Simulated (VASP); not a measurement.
## HoAl2Ge2: structure and properties in VASP

What structure does HoAl2Ge2 take at this level, and what are its properties? The steps: magnetic order: ferromagnetic, magnetic order: antiferromagnetic, q = (0, 0, 1/2), magnetic order: antiferromagnetic, q = (1/2, 1/2, 1/2), magnetic order: antiferromagnetic, q = (1/2, 1/2, 0), first try, full relaxation (r2SCAN + U) and single point with fields (r2SCAN + U). The start is a computed cell from the Materials Project.

Main program and level: VASP 6.6.1; r2SCAN, DFT+U (Ho f 6 eV), spin-polarised from a ferromagnetic start (one magnetic atom a cell); plane waves and PAW (Ho, Al, Ge_d).

### 1. The structure

The structure is trigonal, space group P-3m1 (No. 164). The conventional cell has a = 4.226 Å, b = 4.226 Å, c = 6.595 Å, α = 90.00°, β = 90.00°, γ = 120.00°. Ho has 6 Ge at 2.97 Å nearest. Nearest to Al lie 4 Ge at 2.52 to 2.55 Å. Nearest to Ge lie 4 Al at 2.52 to 2.55 Å and 3 Ho at 2.97 Å. Farther neighbours are not listed.

Structure file:

```xyz
5
Lattice="4.2262 0.0000 0.0000 -2.1131 3.6600 0.0000 0.0000 0.0000 6.5948" Properties=species:S:1:pos:R:3 pbc="T T T"
Ho    0.0000    0.0000    3.2974
Al    0.0000    2.4400    0.9556
Al    2.1131    1.2200    5.6392
Ge    0.0000    2.4400    4.9980
Ge    2.1131    1.2200    1.5967
```

### 2. Magnetic order: ferromagnetic

The properties of a magnet depend on its order, so a few collinear patterns are compared first on the cell as listed, beginning with all moments parallel. r2SCAN adds the kinetic-energy density, costs more than a GGA and is run with LASPH. A Hubbard U penalises fractional filling of the localised shell, which semilocal functionals favour.

File INCAR:

```
SYSTEM = HoAl2Ge2
PREC = Accurate
ENCUT = 450
EDIFF = 1E-06
NELM = 150
ISMEAR = 1
SIGMA = 0.2
LREAL = .FALSE.
ALGO = Normal
METAGGA = R2SCAN
LASPH = .TRUE.
NBANDS = 39
ISPIN = 2
MAGMOM = 4 0 0 0 0
LDAU = .TRUE.
LDAUTYPE = 2
LDAUL = 3 -1 -1
LDAUU = 6 0 0
LDAUJ = 0 0 0
LDAUPRINT = 1
LMAXMIX = 6
AMIX = 0.2
BMIX = 1E-04
AMIX_MAG = 0.8
BMIX_MAG = 1E-04
LORBIT = 11
LWAVE = .FALSE.
LCHARG = .FALSE.
KPAR = 8
ISIF = 2
```

File POSCAR:

```
HoAl2Ge2
1.0
    4.2262131286      0.0000000000      0.0000000000
   -2.1131065643      3.6600079312      0.0000000000
    0.0000000000      0.0000000000      6.5947951900
Ho Al Ge
1 2 2
Direct
    0.0000000000      0.0000000000      0.5000000000
    0.3333333300      0.6666666700      0.1448989900
    0.6666666700      0.3333333300      0.8551010100
    0.3333333300      0.6666666700      0.7578778200
    0.6666666700      0.3333333300      0.2421221800
```

File KPOINTS:

```
Automatic mesh
0
Gamma
6 6 4
0 0 0
```

The projector-augmented-wave data sets are Ho, Al and Ge_d (PBE family, release 64).

Command:

```
mpirun -np 8 vasp_std
```

The program printed:

```text
[banner, memory and clock lines left out]
running    8 mpi-ranks, on    1 nodes
 distrk:  each k-point on    1 cores,    8 groups
 distr:  one band on    1 cores,    1 groups

 POSCAR found type information on POSCAR HoAlGe
 POSCAR found :  3 types and       5 ions
|                                                                             |
|           W    W    AA    RRRRR   N    N  II  N    N   GGGG   !!!           |
|           W    W   A  A   R    R  NN   N  II  NN   N  G    G  !!!           |
|           W    W  A    A  R    R  N N  N  II  N N  N  G       !!!           |
|           W WW W  AAAAAA  RRRRR   N  N N  II  N  N N  G  GGG   !            |
|           WW  WW  A    A  R   R   N   NN  II  N   NN  G    G                |
|           W    W  A    A  R    R  N    N  II  N    N   GGGG   !!!           |
|                                                                             |
|     For optimal performance we recommend to set                             |
|       NCORE = 2 up to number-of-cores-per-socket                            |
|     NCORE specifies how many cores store one orbital (NPAR=cpu/NCORE).      |
|     This setting can greatly improve the performance of VASP for DFT.       |
|     The default, NCORE=1 might be grossly inefficient on modern             |
|     multi-core architectures or massively parallel machines. Do your        |
|     Unfortunately you need to use the default for GW and RPA                |
|     calculations (for HF NCORE is supported but not extensively tested      |
|     yet).                                                                   |
|                                                                             |

|                                                                             |
|               ----> ADVICE to this user running VASP <----                  |
|                                                                             |
|     You enforced a specific xc type in the INCAR file but a different       |
|     [... a line on the potential file left out ...]
|     I HOPE YOU KNOW WHAT YOU ARE DOING!                                     |
|                                                                             |

 LDA part: xc-table for (None), standard interpolation
 POSCAR, INCAR and KPOINTS ok, starting setup
 FFT: planning ... GRIDC
 FFT: planning ... GRID_SOFT
 FFT: planning ... GRID
 WAVECAR not read
 entering main loop
       N       E                     dE             d eps       ncg     rms          rms(c)
DAV:   1     0.394810651225E+03    0.39481E+03   -0.21546E+04  5315   0.543E+03
DAV:   2     0.200111016053E+02   -0.37480E+03   -0.35259E+03  4841   0.954E+02
DAV:   3    -0.683910168609E+02   -0.88402E+02   -0.85874E+02  4334   0.206E+02
DAV:   4    -0.786458941637E+02   -0.10255E+02   -0.10090E+02  6580   0.694E+01
DAV:   5    -0.800323088703E+02   -0.13864E+01   -0.13419E+01  6366   0.196E+01    0.517E+01
DAV:   6    -0.824144398433E+02   -0.23821E+01   -0.30836E+01  5403   0.184E+02    0.109E+02
DAV:   7    -0.761195460364E+02    0.62949E+01   -0.43444E+00  5805   0.393E+01    0.771E+01
DAV:   8    -0.757662771350E+02    0.35327E+00   -0.17241E+01  6307   0.738E+01    0.348E+01
DAV:   9    -0.772803220475E+02   -0.15140E+01   -0.61862E+00  6461   0.395E+01    0.193E+01
DAV:  10    -0.798725056190E+02   -0.25922E+01   -0.24930E+00  6467   0.405E+01    0.148E+01
DAV:  11    -0.801499824948E+02   -0.27748E+00   -0.24605E-01  6426   0.142E+01    0.101E+01
DAV:  12    -0.802677340471E+02   -0.11775E+00   -0.17239E-01  6461   0.161E+01    0.809E+00
DAV:  13    -0.802842499492E+02   -0.16516E-01   -0.19455E-01  6582   0.140E+01    0.781E+00
DAV:  14    -0.803084071463E+02   -0.24157E-01   -0.83588E-02  6896   0.361E+00    0.103E+01
DAV:  15    -0.802504934425E+02    0.57914E-01   -0.15715E-02  6956   0.383E+00    0.145E+01
DAV:  16    -0.802509734362E+02   -0.47999E-03   -0.40436E-03  5823   0.266E-01    0.146E+01
DAV:  17    -0.802494030234E+02    0.15704E-02   -0.35068E-04  6788   0.277E-01    0.145E+01
DAV:  18    -0.802307849521E+02    0.18618E-01   -0.11698E-03  6294   0.111E+00    0.144E+01
DAV:  19    -0.802605075279E+02   -0.29723E-01   -0.53654E-04  5932   0.620E-01    0.138E+01
DAV:  20    -0.802352975644E+02    0.25210E-01   -0.25619E-03  5811   0.134E+00    0.151E+01
DAV:  21    -0.802291398525E+02    0.61577E-02   -0.12946E-03  6875   0.570E-01    0.159E+01
DAV:  22    -0.802080274641E+02    0.21112E-01   -0.13903E-03  6511   0.102E+00    0.174E+01
DAV:  23    -0.802093771601E+02   -0.13497E-02   -0.84275E-03  5730   0.215E+00    0.148E+01
DAV:  24    -0.802384706737E+02   -0.29094E-01   -0.94322E-03  6195   0.141E+00    0.140E+01
DAV:  25    -0.802967682820E+02   -0.58298E-01   -0.22929E-02  5696   0.247E+00    0.191E+01
DAV:  26    -0.802528451479E+02    0.43923E-01   -0.62311E-02  6040   0.517E+00    0.368E+01
DAV:  27    -0.802576309670E+02   -0.47858E-02   -0.42965E-02  6449   0.589E+00    0.334E+01
DAV:  28    -0.803056492270E+02   -0.48018E-01   -0.36568E-02  6562   0.388E+00    0.233E+01
DAV:  29    -0.803009936796E+02    0.46555E-02   -0.52383E-03  7012   0.113E+00    0.224E+01
DAV:  30    -0.803018206193E+02   -0.82694E-03   -0.57520E-03  6056   0.250E+00    0.206E+01
[...]
DAV:  84    -0.803995166513E+02   -0.17180E-04   -0.28742E-06  3321   0.859E-02    0.396E-02
DAV:  85    -0.803995276649E+02   -0.11014E-04   -0.64816E-07  2371   0.559E-02    0.381E-02
DAV:  86    -0.803995745926E+02   -0.46928E-04   -0.25939E-06  3287   0.219E-01    0.323E-02
DAV:  87    -0.803995964977E+02   -0.21905E-04   -0.17112E-06  2833   0.104E-01    0.327E-02
DAV:  88    -0.803994814169E+02    0.11508E-03   -0.10168E-05  4072   0.490E-01    0.478E-02
DAV:  89    -0.803994851616E+02   -0.37447E-05   -0.24977E-06  3130   0.368E-02    0.501E-02
DAV:  90    -0.803994894118E+02   -0.42503E-05   -0.66722E-07  2612   0.160E-02    0.537E-02
DAV:  91    -0.803994305302E+02    0.58882E-04   -0.27637E-06  2944   0.265E-01    0.546E-02
DAV:  92    -0.803994693154E+02   -0.38785E-04   -0.11819E-06  2745   0.159E-01    0.596E-02
DAV:  93    -0.803994772943E+02   -0.79789E-05   -0.17063E-07  2064   0.412E-02    0.615E-02
DAV:  94    -0.803994494261E+02    0.27868E-04   -0.62440E-07  2343   0.134E-01    0.844E-02
DAV:  95    -0.803994501422E+02   -0.71603E-06   -0.47879E-07  2215   0.788E-03
   1 F= -.80399450E+02 E0= -.80400375E+02  d E =0.277520E-02  mag=     4.1341
```

Run time: 11 min. Hardware: 8 MPI ranks of Intel Xeon Platinum 8259CL at 2.50GHz (Skylake/Cascade Lake), shared host; peak memory 3.1 GiB.

The logs omit lines about the potential files and the build; timing stands in the text.

Parts of OUTCAR (step 2):

```text
ion  position               nearest neighbor table
   1  0.000  0.000  0.500-   4 2.97   5 2.97   5 2.97   4 2.97   5 2.97   4 2.97   2 3.38   3 3.38
                             2 3.38   3 3.38   3 3.38   2 3.38
   2  0.333  0.667  0.145-   5 2.52   5 2.52   5 2.52   4 2.55   3 3.10   3 3.10   3 3.10   1 3.38
                             1 3.38   1 3.38
   3  0.667  0.333  0.855-   4 2.52   4 2.52   4 2.52   5 2.55   2 3.10   2 3.10   2 3.10   1 3.38
                             1 3.38   1 3.38
   4  0.333  0.667  0.758-   3 2.52   3 2.52   3 2.52   2 2.55   1 2.97   1 2.97   1 2.97
   5  0.667  0.333  0.242-   2 2.52   2 2.52   2 2.52   3 2.55   1 2.97   1 2.97   1 2.97

  LATTYP: Found a hexagonal cell.
 ALAT       =     4.2262131286
 C/A-ratio  =     1.5604502161

 Subroutine GETGRP returns: Found 12 space group operations
 (whereof 12 operations were pure point group operations)

The static configuration has the point symmetry D_3d.

 Found     24 irreducible k-points:

   k-points           NKPTS =     24   k-points in BZ     NKDIM =     24   number of bands    NBANDS=     39

   dimension x,y,z NGX =    30 NGY =   30 NGZ =   48
   dimension x,y,z NGXF=    60 NGYF=   60 NGZF=   96

   ENCUT  =  450.0 eV  33.07 Ry    5.75 a.u.   7.31  7.31 11.41*2*pi/ulx,y,z

   NELECT =      55.0000    total number of electrons

 k-points in reciprocal lattice and weights: Automatic mesh
   0.00000000  0.00000000  0.00000000       0.007
   0.16666667  0.00000000  0.00000000       0.042
   0.33333333  0.00000000  0.00000000       0.042
   0.50000000  0.00000000  0.00000000       0.021
   0.16666667  0.16666667  0.00000000       0.042
   0.33333333  0.16666667  0.00000000       0.083
   0.33333333  0.33333333  0.00000000       0.014
   0.00000000  0.00000000  0.25000000       0.014
   0.16666667  0.00000000  0.25000000       0.042
[...]
0.33333333  0.16666667  0.50000000       0.083
   0.33333333  0.33333333  0.50000000       0.014

atom =   1  type =  1  l = 3

 onsite density matrix

spin component  1

  0.9953 -0.0000  0.0000  0.0003  0.0000 -0.0000  0.0000
 -0.0000  0.9955  0.0000  0.0000 -0.0009  0.0000 -0.0000
  0.0000  0.0000  0.9939 -0.0000  0.0000 -0.0009 -0.0000
  0.0003  0.0000 -0.0000  0.9950  0.0000  0.0000 -0.0000
  0.0000 -0.0009  0.0000  0.0000  0.9939  0.0000  0.0000
 -0.0000  0.0000 -0.0009  0.0000  0.0000  0.9955  0.0000
  0.0000 -0.0000 -0.0000 -0.0000  0.0000  0.0000  0.9943

spin component  2

  0.0054 -0.0000  0.0000  0.0019 -0.0000  0.0000  0.0000
 -0.0000  0.0080 -0.0000 -0.0000  0.0323 -0.0000  0.0000
  0.0000 -0.0000  0.9904  0.0000  0.0000  0.0323 -0.0000
  0.0019 -0.0000  0.0000  0.0024  0.0000  0.0000  0.0000
 -0.0000  0.0323  0.0000  0.0000  0.9904  0.0000  0.0000
  0.0000 -0.0000  0.0323  0.0000  0.0000  0.0080  0.0000
  0.0000  0.0000 -0.0000  0.0000  0.0000  0.0000  0.9921

 occupancies and eigenvectors

  o =  0.0014  v =  0.0000  0.0000  0.0000  0.0000  0.0000  0.0000  0.0000 -0.4428 -0.0000  0.0000  0.8966  0.0000 -0.0000  0.0000      0.0000  0.0000  0.0000  0.0000  0.0000  0.0000  0.0000  0.0000  0.0000  0.0000  0.0000  0.0000  0.0000  0.0000
  o =  0.0063  v =  0.0000  0.0000  0.0000  0.0000  0.0000  0.0000  0.0000  0.8966  0.0000 -0.0000  0.4428 -0.0000 -0.0000 -0.0000      0.0000  0.0000  0.0000  0.0000  0.0000  0.0000  0.0000  0.0000  0.0000  0.0000  0.0000  0.0000  0.0000  0.0000
  o =  0.0069  v =  0.0000  0.0000  0.0000  0.0000  0.0000  0.0000  0.0000 -0.0000 -0.0057  0.0328 -0.0000  0.0002 -0.9994 -0.0000      0.0000  0.0000  0.0000  0.0000  0.0000  0.0000  0.0000  0.0000  0.0000  0.0000  0.0000  0.0000  0.0000  0.0000
  o =  0.0069  v =  0.0000  0.0000  0.0000  0.0000  0.0000  0.0000  0.0000  0.0000 -0.9994 -0.0002  0.0000  0.0328  0.0057 -0.0000      0.0000  0.0000  0.0000  0.0000  0.0000  0.0000  0.0000  0.0000  0.0000  0.0000  0.0000  0.0000  0.0000  0.0000
  o =  0.9915  v =  0.0000  0.0000  0.0000  0.0000  0.0000  0.0000  0.0000  0.0000 -0.0328  0.0000  0.0000 -0.9995  0.0000  0.0000      0.0000  0.0000  0.0000  0.0000  0.0000  0.0000  0.0000  0.0000  0.0000  0.0000  0.0000  0.0000  0.0000  0.0000
  o =  0.9915  v =  0.0000  0.0000  0.0000  0.0000  0.0000  0.0000  0.0000  0.0000  0.0000  0.9995  0.0000  0.0000  0.0328 -0.0000      0.0000  0.0000  0.0000  0.0000  0.0000  0.0000  0.0000  0.0000  0.0000  0.0000  0.0000  0.0000  0.0000  0.0000
  o =  0.9921  v =  0.0000  0.0000  0.0000  0.0000  0.0000  0.0000  0.0000  0.0000  0.0000 -0.0000  0.0000  0.0000 -0.0000  1.0000      0.0000  0.0000  0.0000  0.0000  0.0000  0.0000  0.0000  0.0000  0.0000  0.0000  0.0000  0.0000  0.0000  0.0000
  o =  0.9935  v =  0.0000  0.4124 -0.0000  0.0000  0.9110 -0.0000 -0.0000  0.0000  0.0000  0.0000  0.0000  0.0000  0.0000  0.0000      0.0000  0.0000  0.0000  0.0000  0.0000  0.0000  0.0000  0.0000  0.0000  0.0000  0.0000  0.0000  0.0000  0.0000
  o =  0.9935  v = -0.0000  0.0000  0.9110 -0.0000  0.0000  0.4124 -0.0000  0.0000  0.0000  0.0000  0.0000  0.0000  0.0000  0.0000      0.0000  0.0000  0.0000  0.0000  0.0000  0.0000  0.0000  0.0000  0.0000  0.0000  0.0000  0.0000  0.0000  0.0000
  o =  0.9943  v =  0.0000 -0.0000 -0.0000  0.0000 -0.0000 -0.0000 -1.0000  0.0000  0.0000  0.0000  0.0000  0.0000  0.0000  0.0000      0.0000  0.0000  0.0000  0.0000  0.0000  0.0000  0.0000  0.0000  0.0000  0.0000  0.0000  0.0000  0.0000  0.0000
  o =  0.9948  v = -0.5278  0.0000  0.0000  0.8494 -0.0000 -0.0000  0.0000  0.0000  0.0000  0.0000  0.0000  0.0000  0.0000  0.0000      0.0000  0.0000  0.0000  0.0000  0.0000  0.0000  0.0000  0.0000  0.0000  0.0000  0.0000  0.0000  0.0000  0.0000
  o =  0.9955  v =  0.8494  0.0000  0.0000  0.5278 -0.0000 -0.0000  0.0000  0.0000  0.0000  0.0000  0.0000  0.0000  0.0000  0.0000      0.0000  0.0000  0.0000  0.0000  0.0000  0.0000  0.0000  0.0000  0.0000  0.0000  0.0000  0.0000  0.0000  0.0000
  o =  0.9959  v =  0.0000 -0.9110 -0.0000  0.0000  0.4124  0.0001  0.0000  0.0000  0.0000  0.0000  0.0000  0.0000  0.0000  0.0000      0.0000  0.0000  0.0000  0.0000  0.0000  0.0000  0.0000  0.0000  0.0000  0.0000  0.0000  0.0000  0.0000  0.0000
  o =  0.9959  v =  0.0000  0.0001 -0.4124  0.0000 -0.0000  0.9110 -0.0000  0.0000  0.0000  0.0000  0.0000  0.0000  0.0000  0.0000      0.0000  0.0000  0.0000  0.0000  0.0000  0.0000  0.0000  0.0000  0.0000  0.0000  0.0000  0.0000  0.0000  0.0000

 average (electrostatic) potential at core
       1 -44.8156       2 -78.0049       3 -78.0049       4 -77.8934       5 -77.8934

 E-fermi :   6.3742

 spin component 1
 k-point     1 :       0.0000    0.0000    0.0000
  band No.  band energies     occupation
    ...
     25       3.3217      1.00000
     26       3.3218      1.00000
     27       5.3897      1.00000
     28       5.6213      1.00000
     29       5.6214      1.00000
     30       6.6990     -0.02196
     31       6.7754     -0.00783
     32       6.7755     -0.00783
     33       6.9078     -0.00053
     34       7.8057     -0.00000
    ...

 k-point     2 :       0.1667    0.0000    0.0000
  band No.  band energies     occupation
    ...
     26       3.1544      1.00000
     27       3.5791      1.00000
     28       4.6596      1.00000
     29       5.1538      1.00000
     30       6.0583      1.02403
     31       7.3320     -0.00000
     32       7.5431     -0.00000
     33       7.6079     -0.00000
     34       8.1714     -0.00000
     35       8.5283     -0.00000
    ...

 k-point     3 :       0.3333    0.0000    0.0000
  band No.  band energies     occupation
    ...
     26       1.7429      1.00000
     27       2.8366      1.00000
     28       3.7679      1.00000
     29       3.7961      1.00000
     30       5.1761      1.00000
     31       7.7107     -0.00000
     32       8.1448     -0.00000
     33       8.7805     -0.00000
     34       9.2895     -0.00000
     35       9.8145     -0.00000
    ...

 k-point     4 :       0.5000    0.0000    0.0000
  band No.  band energies     occupation
    ...
     26       2.2612      1.00000
     27       2.6822      1.00000
     28       2.6891      1.00000
     29       3.4956      1.00000
     30       4.7963      1.00000
     31       8.2676     -0.00000
     32       8.3074     -0.00000
     33       9.0268     -0.00000
     34       9.4264     -0.00000
     35       9.8744     -0.00000
    ...

 k-point     5 :       0.1667    0.1667    0.0000
  band No.  band energies     occupation
    ...
     25       0.6936      1.00000
     26       1.8999      1.00000
     27       2.5047      1.00000
     28       3.6653      1.00000
     29       4.4055      1.00000
     30       6.5214      0.02822
     31       7.2827     -0.00000
     32       7.7980     -0.00000
     33       8.4363     -0.00000
     34       9.1164     -0.00000
    ...

 k-point     6 :       0.3333    0.1667    0.0000
  band No.  band energies     occupation
    ...
     25       0.5789      1.00000
     26       1.4492      1.00000
     27       2.0620      1.00000
     28       3.0742      1.00000
     29       3.4267      1.00000
     30       6.5277      0.01869
     31       8.0003     -0.00000
     32       8.2513     -0.00000
     33       8.7641     -0.00000
     34       9.1632     -0.00000
    ...

  Total        0.1286871      0.1286871      0.2969451      0.0000000      0.0000000      0.0000000
  in kB        2.0212078      2.0212078      4.6639298      0.0000000      0.0000000      0.0000000
  external PRESSURE =       2.9021151 kB  Pullay stress =       0.0000000 kB

  energy-cutoff  :      450.00
  volume of cell :      102.01
      direct lattice vectors                 reciprocal lattice vectors
     4.226213129  0.000000000  0.000000000     0.236618450  0.136611726  0.000000000
    -2.113106564  3.660007931  0.000000000     0.000000000  0.273223452  0.000000000
     0.000000000  0.000000000  6.594795190     0.000000000  0.000000000  0.151634732

 POSITION                                       TOTAL-FORCE (eV/Angst)
 -----------------------------------------------------------------------------------
      0.00000      0.00000      3.29740         0.000000      0.000000      0.000000
     -0.00000      2.44001      0.95558         0.000000     -0.000000     -0.041333
      2.11311      1.22000      5.63922         0.000000      0.000000      0.041333
     -0.00000      2.44001      4.99805        -0.000000     -0.000000     -0.037242
      2.11311      1.22000      1.59675         0.000000      0.000000      0.037242
 -----------------------------------------------------------------------------------
    total drift:                                0.000000     -0.000000      0.000000

  FREE ENERGIE OF THE ION-ELECTRON SYSTEM (eV)
  ---------------------------------------------------
  free  energy   TOTEN  =       -80.3994501422 eV

  energy  without entropy=      -80.4022253452  energy(sigma->0) =      -80.40037521

 total charge
# of ion       s       p       d       f       tot
--------------------------------------------------
    1        2.059   5.713   0.585   9.953  18.311
    2        0.409   0.368   0.000   0.000   0.777
    3        0.409   0.368   0.000   0.000   0.777
    4        1.104   1.463  10.000   0.000  12.567
    5        1.104   1.463  10.000   0.000  12.567
--------------------------------------------------
tot          5.085   9.374  20.586   9.953  44.999

 magnetization (x)
# of ion       s       p       d       f       tot
--------------------------------------------------
    1        0.004  -0.042   0.082   3.965   4.009
    2       -0.003  -0.003   0.000   0.000  -0.006
    3       -0.003  -0.003   0.000   0.000  -0.006
    4       -0.005  -0.013   0.002   0.000  -0.015
    5       -0.005  -0.013   0.002   0.000  -0.015
--------------------------------------------------
tot         -0.012  -0.073   0.086   3.965   3.966

[... 6 further parts left out ...]
```

The k-mesh is coarse for a metal. DFT+U on an f shell has many metastable occupations, and no search among them was made. The PAW data sets were made with PBE, which is usual practice but a small mismatch for other functionals.

Numbers from this step:

```
electronic steps                                  : 95
electrons                                         : 55
bands                                             : 39
irreducible k points                              : 24
symmetry operations                               : 12
free energy (TOTEN)                               : -80.3995 eV
energy at zero smearing                           : -80.4004 eV
Fermi energy                                      : 6.374 eV
pressure                                          : 0.2902 GPa
moment of the cell, from the last line of the log : 4.134 μB
metallic                                          : yes
```

(Continued in part 2 of 4.)

[Lines on the potential files, build, host, timing and source positions are cut from VASP's logs without a mark.]

[Logs are printed without paths, hosts, clocks, repeated set-up lines and the standing remarks that a program may print on its own settings, such as how far it seeks lower states.]

[Hosts, paths, dates, database ids (printed as entryN), source tags and the programs' standing remarks are cut or masked in the printed files.]

[A measured line is paired with the nearest computed mode of its activity, which favours agreement.]

[In band tables of VASP the shares of atoms and orbitals are scaled to a sum of 1 inside the atoms' spheres.]
